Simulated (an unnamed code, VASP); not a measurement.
# Cross-check of Hg2TeO between VASP and the unnamed code

One calculation is typed for both programs; each brings its own data sets and cutoff. How far apart do they land? The cell is invented: As first built, before any earlier steps moved the atoms: it takes the HgO structure with some of its atoms replaced by other elements, volume scaled by an estimate. It may not be a known or stable phase. The cell comes out of the VASP series on this material, whose earlier steps may have relaxed, scaled or displaced it; both programs get it as it stands.

Method: plane waves, with VASP 6.6.1 beside it; single point at LDA, in the unnamed code.

## (1) Set-up

It takes space group P4/mmm (No. 123, tetragonal). Conventional cell: a = 3.934 Å, b = 3.934 Å, c = 5.404 Å, α = 90.00°, β = 90.00°, γ = 90.00°. Nearest to Hg lie 2 Te at 2.70 Å and 4 O at 2.78 Å. Hg has 2 O at 2.70 Å and 4 Te at 2.78 Å nearest. Nearest to Te lie 6 Hg at 2.70 to 2.78 Å. O has 6 Hg at 2.70 to 2.78 Å nearest. As first built, before any earlier steps moved the atoms: sites of the HgO structure (space group 225) filled with other elements, volume scaled by an estimate. Farther neighbours and most contacts between anions are not listed.

## (2) the unnamed code: single point, LDA

The unnamed code runs on its default PAW (the set named soft_2) files.

A single point gives forces, pressure and levels at one fixed geometry, so differences don't come from the geometry; what else differs is listed under the comparison.

input.yaml reads:

```yaml
crystal:
  lattice:
    - [3.9344296094, 0.0, 0.0]
    - [0.0, 3.9344296094, 0.0]
    - [0.0, 0.0, 5.4043437578]
  atoms:
    - { symbol: Hg, position: [0.5, 0.5, 0.5] }
    - { symbol: Hg, position: [0.0, 0.0, 0.0] }
    - { symbol: Te, position: [0.5, 0.5, 0.0] }
    - { symbol: O, position: [0.0, 0.0, 0.5] }
hamiltonian:
  xc: lda
  pseudopotentials: { kind: paw }
kpoints:
  mp_grid: { grid: [10, 10, 7] }
scf:
  occupations: { method: tetrahedron }
output:
  forces: true
  stress: true
```

The run is started by

```console
> dft run input.yaml --threads 2 --pin off --max-ram 4608MiB --backend cpu --events-out ev --progress --plain --runs-dir out
```

Numbers of over 12 decimals in the logs are rounded to 6 here.

The program printed:

```text
Warning: output.forces, output.stress, relax.cell or npt_langevin: where a Kohn–Sham band that disperses or a degenerate level is filled in part under the method tetrahedron, the forces or the stress that this run publishes need not agree with its energy (scf.occupations.method in the input reference, under Limitations); prefer a smearing scheme for the forces or the stress
Engine: dft, aarch64-unknown-linux-gnu
Pseudopotentials: kind: paw
Pseudopotential: Hg, paw, valence charge 20, recommended cutoff 420 eV (normal), Hg.paw
Pseudopotential: Te, paw, valence charge 16, recommended cutoff 420 eV (normal), Te.paw
Pseudopotential: O, paw, valence charge 6, recommended cutoff 420 eV (normal), O.paw
Functional definition: SPW92
  exchange = slater_x
  correlation = pw_c
Crystal: 4 atoms, lattice volume = 83.658 Å³
Basis set: ecut = 420 eV, 1651 PW (Γ)
Bands: 38, of which v1, the nominal top of the filled ones, is band 31 counted from 1 (30 counted from 0)
Symmetry: 16 space group operations
Space group: P4/mmm (ITA 123), of the structure as read, at distance tolerance 4.4e-5 Å
k-points: 84 of 700
Non-local potential: Hg, projectors of the file, l = 0: 3, l = 1: 2, l = 2: 2, l = 3: 1
Non-local potential: Te, projectors of the file, l = 0: 2, l = 1: 2, l = 2: 2, l = 3: 2
Non-local potential: O, projectors of the file, l = 0: 2, l = 1: 2, l = 2: 1
PAW form: soft (Blöchl's): semilocal exchange-correlation on the pseudo side does not see the compensation charge
PAW frozen core: Hg, regenerated for the run's functional, and the local potential with it (the file was generated under x = pbe(κ = 0.804, μ = 0.219515), c = pbe(β = 0.066725))
PAW frozen core: Te, regenerated for the run's functional, and the local potential with it (the file was generated under x = pbe(κ = 0.804, μ = 0.219515), c = pbe(β = 0.066725))
PAW frozen core: O, regenerated for the run's functional, and the local potential with it (the file was generated under x = pbe(κ = 0.804, μ = 0.219515), c = pbe(β = 0.066725))
PAW one-centre angular grid: Hg, 590 points (default); XC on 64 Gauss nodes
PAW one-centre angular grid: Te, 590 points (default); XC on 64 Gauss nodes
PAW one-centre angular grid: O, 110 points (default); XC on 64 Gauss nodes
Initial density: superposition of atomic densities (neutral atoms: chi_scale 0, normalization atom), corrected by the library's trained network
Initial wavefunctions: pseudopotential atomic-orbital guess
Functional: x = slater, c = lda
SCF iter   1: F=—  HF=-34423.989666 eV  |F-HF|=—  |Δ(HF+E_count)|=         —  Δρ=1.42e-2  dr2=1.78e-1  ethr=1.77e-3  ⟨swp⟩=7.0  Hψ=13585  notcnv=0
preconditioner: auto → Kerker (q_TF=auto, 2.595 Å⁻¹)  [metal: no gap  n_scr=28 (ndim 8)  ℏωp=24.4 eV  f_vac=0.024]
SCF iter   2: F=—  HF=-34423.970821 eV  |F-HF|=—  |Δ(HF+E_count)|=   1.88e-2  Δρ=1.04e-2  dr2=1.14e-1  ethr=2.87e-4  ⟨swp⟩=2.0  Hψ=5820  notcnv=0  defer=120
SCF iter   3: F=—  HF=-34423.960677 eV  |F-HF|=—  |Δ(HF+E_count)|=   1.01e-2  Δρ=2.59e-3  dr2=7.04e-3  ethr=1.84e-4  ⟨swp⟩=2.0  Hψ=3786  notcnv=0  defer=124
SCF iter   4: F=—  HF=-34423.958692 eV  |F-HF|=—  |Δ(HF+E_count)|=   1.99e-3  Δρ=6.52e-4  dr2=1.21e-3  ethr=1.13e-5  ⟨swp⟩=3.0  Hψ=5293  notcnv=0  defer=130
SCF iter   5: F=—  HF=-34423.958450 eV  |F-HF|=—  |Δ(HF+E_count)|=   2.42e-4  Δρ=2.81e-4  dr2=1.59e-4  ethr=1.95e-6  ⟨swp⟩=2.8  Hψ=4050  notcnv=0  defer=130
SCF iter   6: F=—  HF=-34423.958467 eV  |F-HF|=—  |Δ(HF+E_count)|=   1.64e-5  Δρ=9.63e-5  dr2=1.47e-5  ethr=2.56e-7  ⟨swp⟩=2.0  Hψ=3766  notcnv=0  defer=130
SCF iter   7: F=—  HF=-34423.958492 eV  |F-HF|=—  |Δ(HF+E_count)|=   2.55e-5  Δρ=2.47e-5  dr2=7.46e-7  ethr=2.37e-8  ⟨swp⟩=2.8  Hψ=5349  notcnv=0  defer=130
SCF iter   8: F=-34423.958497 eV  HF=-34423.958497 eV  |F-HF|=3.02e-8  |Δ(HF+E_count)|=   4.43e-6  Δρ=7.25e-6  dr2=4.40e-8  ethr=1.61e-10  ⟨swp⟩=7.8  Hψ=14069  notcnv=0
SCF 1 converged in 8 iterations: F = -34423.958497 eV  dr2 = 4.40e-8
  greatest PAW one-centre occupation: 1.000 electrons in one spin orbital (limit 2), on the Hg atom at site 1 (counted from 0), in its partial waves of l = 0
SCF converged after 8 iterations
Stability not checked: this state was not tested for a lower state beside it, because cold or Methfessel-Paxton smearing, or corrected tetrahedra, fill the levels in a way that the test cannot read (fill_not_monotonic; see scf.lower_state_search)
Free energy (F): -34423.958497 eV
Harris-Foulkes:  -34423.958497 eV  (|F-HF|=3.02e-8)
Internal energy: -34423.958516 eV  (E = F + TS)
E sigma→0 (E₀):  -34423.958497 eV
Entropy (-TS):   0.000019 eV (0.005 meV/atom)
Fermi energy:    11.752330 eV
--- Per-component energies (eV) ---
  E_band       = -1073.803926
  E_kinetic    = 1559.623793
  E_local      = -6791.557244  (includes V_loc(G=0)·N_el)
  E_nonlocal   = -92.346689
  E_hartree    = 3141.661798
  E_xc         = -633.054459
  E_vxc        = -720.505927  (∫ρ·V_xc dr)
  E_paw        = -23966.214065  (= ΣΔE_a)
  E_vpaw       = -1312.338853  (= ΣTr[D̂ρ^β])
  E_aug_tail   = 0.003725  (compensation charges beyond the density's cutoff)
  E_ewald      = -7644.003143
  E_core_change = 1.927768  (= ΣΔE_core)
  E_smearing   = 0.000019  (= −TS)
  E_closure    = -0.000000  (closes the sum)
  Σ components = -34423.958497   (vs F -34423.958497, Δ=0.00e0)
--- Forces (eV/Å), atoms counted from 1 ---
  atom   1  Hg     0.00000000     0.00000000     0.00000000
  atom   2  Hg     0.00000000     0.00000000     0.00000000
  atom   3  Te     0.00000000     0.00000000     0.00000000
  atom   4  O      0.00000000    -0.00000000     0.00000000
  max |Σ_I F_I| component: 2.51e-28 eV/Å
--- Stress (GPa, compression-positive) ---
       -1.036290       0.000000       0.000000
        0.000000      -1.036290       0.000000
        0.000000       0.000000      -0.909236
  P = ⅓ Tr σ = -0.9939 GPa (-9.939 kbar)
--- Band table (eV; the first three rows and the last of 84) ---
  k-point 0: bands = [... 27 lower, 9.3650, 9.5948, 10.7465, 10.8913, 10.8913, 11.3231, 17.9929, 19.4304, ... 3 higher]
  k-point 1: bands = [... 27 lower, 9.4715, 10.1310, 10.3104, 10.8641, 10.8641, 12.1430, 18.0039, 19.2476, ... 3 higher]
  k-point 2: bands = [... 27 lower, 9.7358, 9.7415, 10.7757, 10.7757, 11.5214, 13.4094, 18.0301, 18.7350, ... 3 higher]
  k-point 83: bands = [... 27 lower, 7.8022, 8.3914, 9.7759, 9.7759, 12.3903, 15.9361, 16.5999, 16.5999, ... 3 higher]
```

The job ended after 13 s (2 threads of Arm Neoverse N1, shared host; peak memory 0.47 GiB; 26 s of CPU time).

In the SCF lines HF is the Harris–Foulkes energy and dr2 the Hartree energy of the density residual, in eV; the loop may stop once dr2 is under the threshold and the program's other checks hold. Hψ counts applications of the Hamiltonian.

The run ends at a pressure of -0.99 GPa.

## (3) VASP: single point, LDA

The same cell, functional (in two slightly different forms), mesh and smearing now go to VASP, with its own data sets and cutoff.

Lines of VASP's logs that name or quote its potential files are left out.

INCAR reads:

```
SYSTEM = Hg2TeO
PREC = Accurate
ENCUT = 520
EDIFF = 1E-06
NELM = 100
ISMEAR = -5
SIGMA = 0.05
LREAL = .FALSE.
ALGO = Normal
GGA = CA
NBANDS = 32
LORBIT = 11
LWAVE = .FALSE.
LCHARG = .FALSE.
KPAR = 2
NEDOS = 2001
```

POSCAR reads:

```
Hg2TeO
1.0
    3.9344296094      0.0000000000      0.0000000000
    0.0000000000      3.9344296094      0.0000000000
    0.0000000000      0.0000000000      5.4043437578
Hg Te O
2 1 1
Direct
    0.5000000000      0.5000000000      0.5000000000
    0.0000000000      0.0000000000      0.0000000000
    0.5000000000      0.5000000000      0.0000000000
    0.0000000000      0.0000000000      0.5000000000
```

KPOINTS reads:

```
Automatic mesh
0
Gamma
10 10 7
0 0 0
```

PAW data sets: Hg, Te and O (LDA family, release 64).

The run is started by

```console
> mpirun -np 2 vasp_std
```

The program printed:

```text
[banner, memory and clock lines left out]
running    2 mpi-ranks, on    1 nodes
 distrk:  each k-point on    1 cores,    2 groups
 distr:  one band on    1 cores,    1 groups

 POSCAR found type information on POSCAR HgTeO
 POSCAR found :  3 types and       4 ions
 LDA part: xc-table for (Slater(with rela. corr.)+CA(PZ))
 , standard interpolation
 POSCAR, INCAR and KPOINTS ok, starting setup
 FFT: planning ... GRIDC
 FFT: planning ... GRID_SOFT
 FFT: planning ... GRID
 WAVECAR not read
 entering main loop
       N       E                     dE             d eps       ncg     rms          rms(c)
DAV:   1     0.267614310855E+03    0.26761E+03   -0.17192E+04  5400   0.106E+03
DAV:   2    -0.107787128292E+01   -0.26869E+03   -0.24908E+03  6096   0.278E+02
DAV:   3    -0.143670790949E+02   -0.13289E+02   -0.13189E+02  6528   0.646E+01
DAV:   4    -0.144561165365E+02   -0.89037E-01   -0.88933E-01  6056   0.537E+00
DAV:   5    -0.144573033318E+02   -0.11868E-02   -0.11848E-02  6656   0.549E-01    0.145E+01
DAV:   6    -0.131081842561E+02    0.13491E+01   -0.16606E+01  6992   0.391E+01    0.197E+01
DAV:   7    -0.108567133546E+02    0.22515E+01   -0.17406E+01  6408   0.116E+01    0.722E+00
DAV:   8    -0.107213107397E+02    0.13540E+00   -0.19454E+00  5928   0.559E+00    0.436E+00
DAV:   9    -0.106561331221E+02    0.65178E-01   -0.29683E-01  6296   0.245E+00    0.845E-01
DAV:  10    -0.106527148831E+02    0.34182E-02   -0.90332E-03  5848   0.534E-01    0.457E-01
DAV:  11    -0.106494729184E+02    0.32420E-02   -0.48528E-03  6224   0.311E-01    0.182E-01
DAV:  12    -0.106490517792E+02    0.42114E-03   -0.80998E-04  6560   0.975E-02    0.303E-02
DAV:  13    -0.106490368311E+02    0.14948E-04   -0.53831E-05  5968   0.346E-02    0.338E-02
DAV:  14    -0.106490728543E+02   -0.36023E-04   -0.23477E-05  6320   0.159E-02    0.145E-02
DAV:  15    -0.106490511582E+02    0.21696E-04   -0.63851E-06  5176   0.108E-02    0.197E-03
DAV:  16    -0.106490564631E+02   -0.53049E-05   -0.42430E-07  3208   0.298E-03    0.171E-03
DAV:  17    -0.106490534417E+02    0.30214E-05   -0.11391E-07  3112   0.131E-03    0.578E-04
DAV:  18    -0.106490531471E+02    0.29464E-06   -0.16161E-08  3064   0.565E-04
   1 F= -.10649053E+02 E0= -.10649053E+02  d E =0.000000E+00
|                                                                             |
|           W    W    AA    RRRRR   N    N  II  N    N   GGGG   !!!           |
|           W    W   A  A   R    R  NN   N  II  NN   N  G    G  !!!           |
|           W    W  A    A  R    R  N N  N  II  N N  N  G       !!!           |
|           W WW W  AAAAAA  RRRRR   N  N N  II  N  N N  G  GGG   !            |
|           WW  WW  A    A  R   R   N   NN  II  N   NN  G    G                |
|           W    W  A    A  R    R  N    N  II  N    N   GGGG   !!!           |
|                                                                             |
|     Tetrahedron method does not include variations of the Fermi             |
|     occupations, so forces and stress will be inaccurate. We suggest        |
|     using a different smearing scheme ISMEAR = 1 or 2 for metals in         |
|     relaxations.                                                            |
|                                                                             |
```

Hardware: 2 MPI ranks of Intel Xeon 6975P-C (Granite Rapids), shared host.

OUTCAR, selected parts (step 3):

```text
ion  position               nearest neighbor table
   1  0.500  0.500  0.500-   3 2.70   3 2.70   4 2.78   4 2.78   4 2.78   4 2.78
   2  0.000  0.000  0.000-   4 2.70   4 2.70   3 2.78   3 2.78   3 2.78   3 2.78
   3  0.500  0.500  0.000-   1 2.70   1 2.70   2 2.78   2 2.78   2 2.78   2 2.78
   4  0.000  0.000  0.500-   2 2.70   2 2.70   1 2.78   1 2.78   1 2.78   1 2.78

  LATTYP: Found a simple tetragonal cell.
 ALAT       =     3.9344296094
 C/A-ratio  =     1.3736028584

 Subroutine GETGRP returns: Found 16 space group operations
 (whereof 16 operations were pure point group operations)

The static configuration has the point symmetry D_4h.

 Found     84 irreducible k-points:

   k-points           NKPTS =     84   k-points in BZ     NKDIM =     84   number of bands    NBANDS=     32

   dimension x,y,z NGX =    30 NGY =   30 NGZ =   40
   dimension x,y,z NGXF=    60 NGYF=   60 NGZF=   80

   ENCUT  =  520.0 eV  38.22 Ry    6.18 a.u.   7.32  7.32 10.05*2*pi/ulx,y,z

   NELECT =      36.0000    total number of electrons

 k-points in reciprocal lattice and weights: Automatic mesh
   0.00000000  0.00000000  0.00000000       0.001
   0.10000000  0.00000000  0.00000000       0.006
   0.20000000  0.00000000  0.00000000       0.006
   0.30000000  0.00000000  0.00000000       0.006
   0.40000000  0.00000000  0.00000000       0.006
   0.50000000  0.00000000  0.00000000       0.003
   0.10000000  0.10000000  0.00000000       0.006
   0.20000000  0.10000000  0.00000000       0.011
   0.30000000  0.10000000  0.00000000       0.011
[...]
0.50000000  0.40000000  0.42857143       0.011
   0.50000000  0.50000000  0.42857143       0.003

 average (electrostatic) potential at core
       1 -39.3439       2 -40.0099       3 -91.9289       4 -71.2042

 E-fermi :   3.6828

 k-point     1 :       0.0000    0.0000    0.0000
  band No.  band energies     occupation
    ...
     15       1.3002      2.00000
     16       1.5448      2.00000
     17       2.6908      2.00000
     18       2.8362      2.00000
     19       2.8362      2.00000
     20       3.3034      0.41040
     21       9.8146      0.00000
     22      11.4105      0.00000
     23      13.0872      0.00000
     24      13.0872      0.00000
    ...

 k-point     2 :       0.1000    0.0000    0.0000
  band No.  band energies     occupation
    ...
     15       1.5066      2.00000
     16       1.5733      2.00000
     17       2.6596      2.00000
     18       2.8188      2.00000
     19       2.9246      2.10184
     20       4.2501      0.00179
     21       9.9253      0.00000
     22      10.9885      0.00000
     23      12.3200      0.00000
     24      12.8916      0.00000
    ...

 k-point     3 :       0.2000    0.0000    0.0000
  band No.  band energies     occupation
    ...
     15       1.1126      2.00000
     16       2.0399      2.00000
     17       2.5584      2.00000
     18       3.1752      2.00000
     19       3.4681      1.33900
     20       5.4744      0.00000
     21      10.1018      0.00000
     22      10.1088      0.00000
     23      10.8868      0.00000
     24      11.7115      0.00000
    ...

  Total       -0.2153234     -0.2153234     -0.0491981      0.0000000      0.0000000      0.0000000
  in kB       -4.1237772     -4.1237772     -0.9422200      0.0000000      0.0000000      0.0000000
  external PRESSURE =      -3.0632581 kB  Pullay stress =       0.0000000 kB

  energy-cutoff  :      520.00
  volume of cell :       83.66
      direct lattice vectors                 reciprocal lattice vectors
     3.934429609  0.000000000  0.000000000     0.254166448  0.000000000  0.000000000
     0.000000000  3.934429609  0.000000000     0.000000000  0.254166448  0.000000000
     0.000000000  0.000000000  5.404343758     0.000000000  0.000000000  0.185036342

 POSITION                                       TOTAL-FORCE (eV/Angst)
 -----------------------------------------------------------------------------------
      1.96721      1.96721      2.70217         0.000000      0.000000      0.000000
      0.00000      0.00000      0.00000         0.000000      0.000000      0.000000
      1.96721      1.96721      0.00000         0.000000      0.000000      0.000000
      0.00000      0.00000      2.70217         0.000000      0.000000      0.000000
 -----------------------------------------------------------------------------------
    total drift:                                0.000000      0.000000      0.000000

  FREE ENERGIE OF THE ION-ELECTRON SYSTEM (eV)
  ---------------------------------------------------
  free  energy   TOTEN  =       -10.6490531471 eV

  energy  without entropy=      -10.6490531471  energy(sigma->0) =      -10.64905315

 total charge
# of ion       s       p       d       tot
------------------------------------------
    1        0.717   0.278   9.395  10.389
    2        0.776   0.392   9.361  10.529
    3        1.389   1.981   0.081   3.451
    4        1.583   3.143   0.000   4.727
--------------------------------------------------
tot          4.465   5.793  18.837  29.095

[... 3 further parts left out ...]
```

The run ends at a pressure of -0.31 GPa.

## (4) Comparison

Known differences besides the PAW data sets themselves: the two LDA forms differ slightly; the data sets hold 62 valence electrons in the unnamed code (default PAW (the set named soft_2) files) and 36 in VASP; the cutoff is 420 eV in the unnamed code and 520 eV in VASP; the unnamed code makes its cores anew for this functional, VASP keeps those of its LDA data sets. Total energies have different zeros and are not compared.

Compared:

```
      quantity  unnamed  VASP  difference
pressure (GPa)   -0.99  -0.31       -0.69
```

The unnamed code's pressure holds a Pulay correction of 0.24 GPa; VASP's holds none.

## (5) Summary of results

* difference in pressure (single point, LDA): -0.69 GPa

In words: The difference in pressure is -0.69 GPa (single point, LDA), within the 1 GPa picked in this series as the mark of a large difference. How closely two codes agree says nothing of how well the functional describes the real material.

[Lines on the potential files, build, host, timing and source positions are cut from VASP's logs without a mark.]

[Logs are printed without paths, hosts, clocks, repeated set-up lines and the standing remarks that a program may print on its own settings, such as how far it seeks lower states.]

[Hosts, paths, dates, database ids (printed as entryN), source tags and the programs' standing remarks are cut or masked in the printed files.]
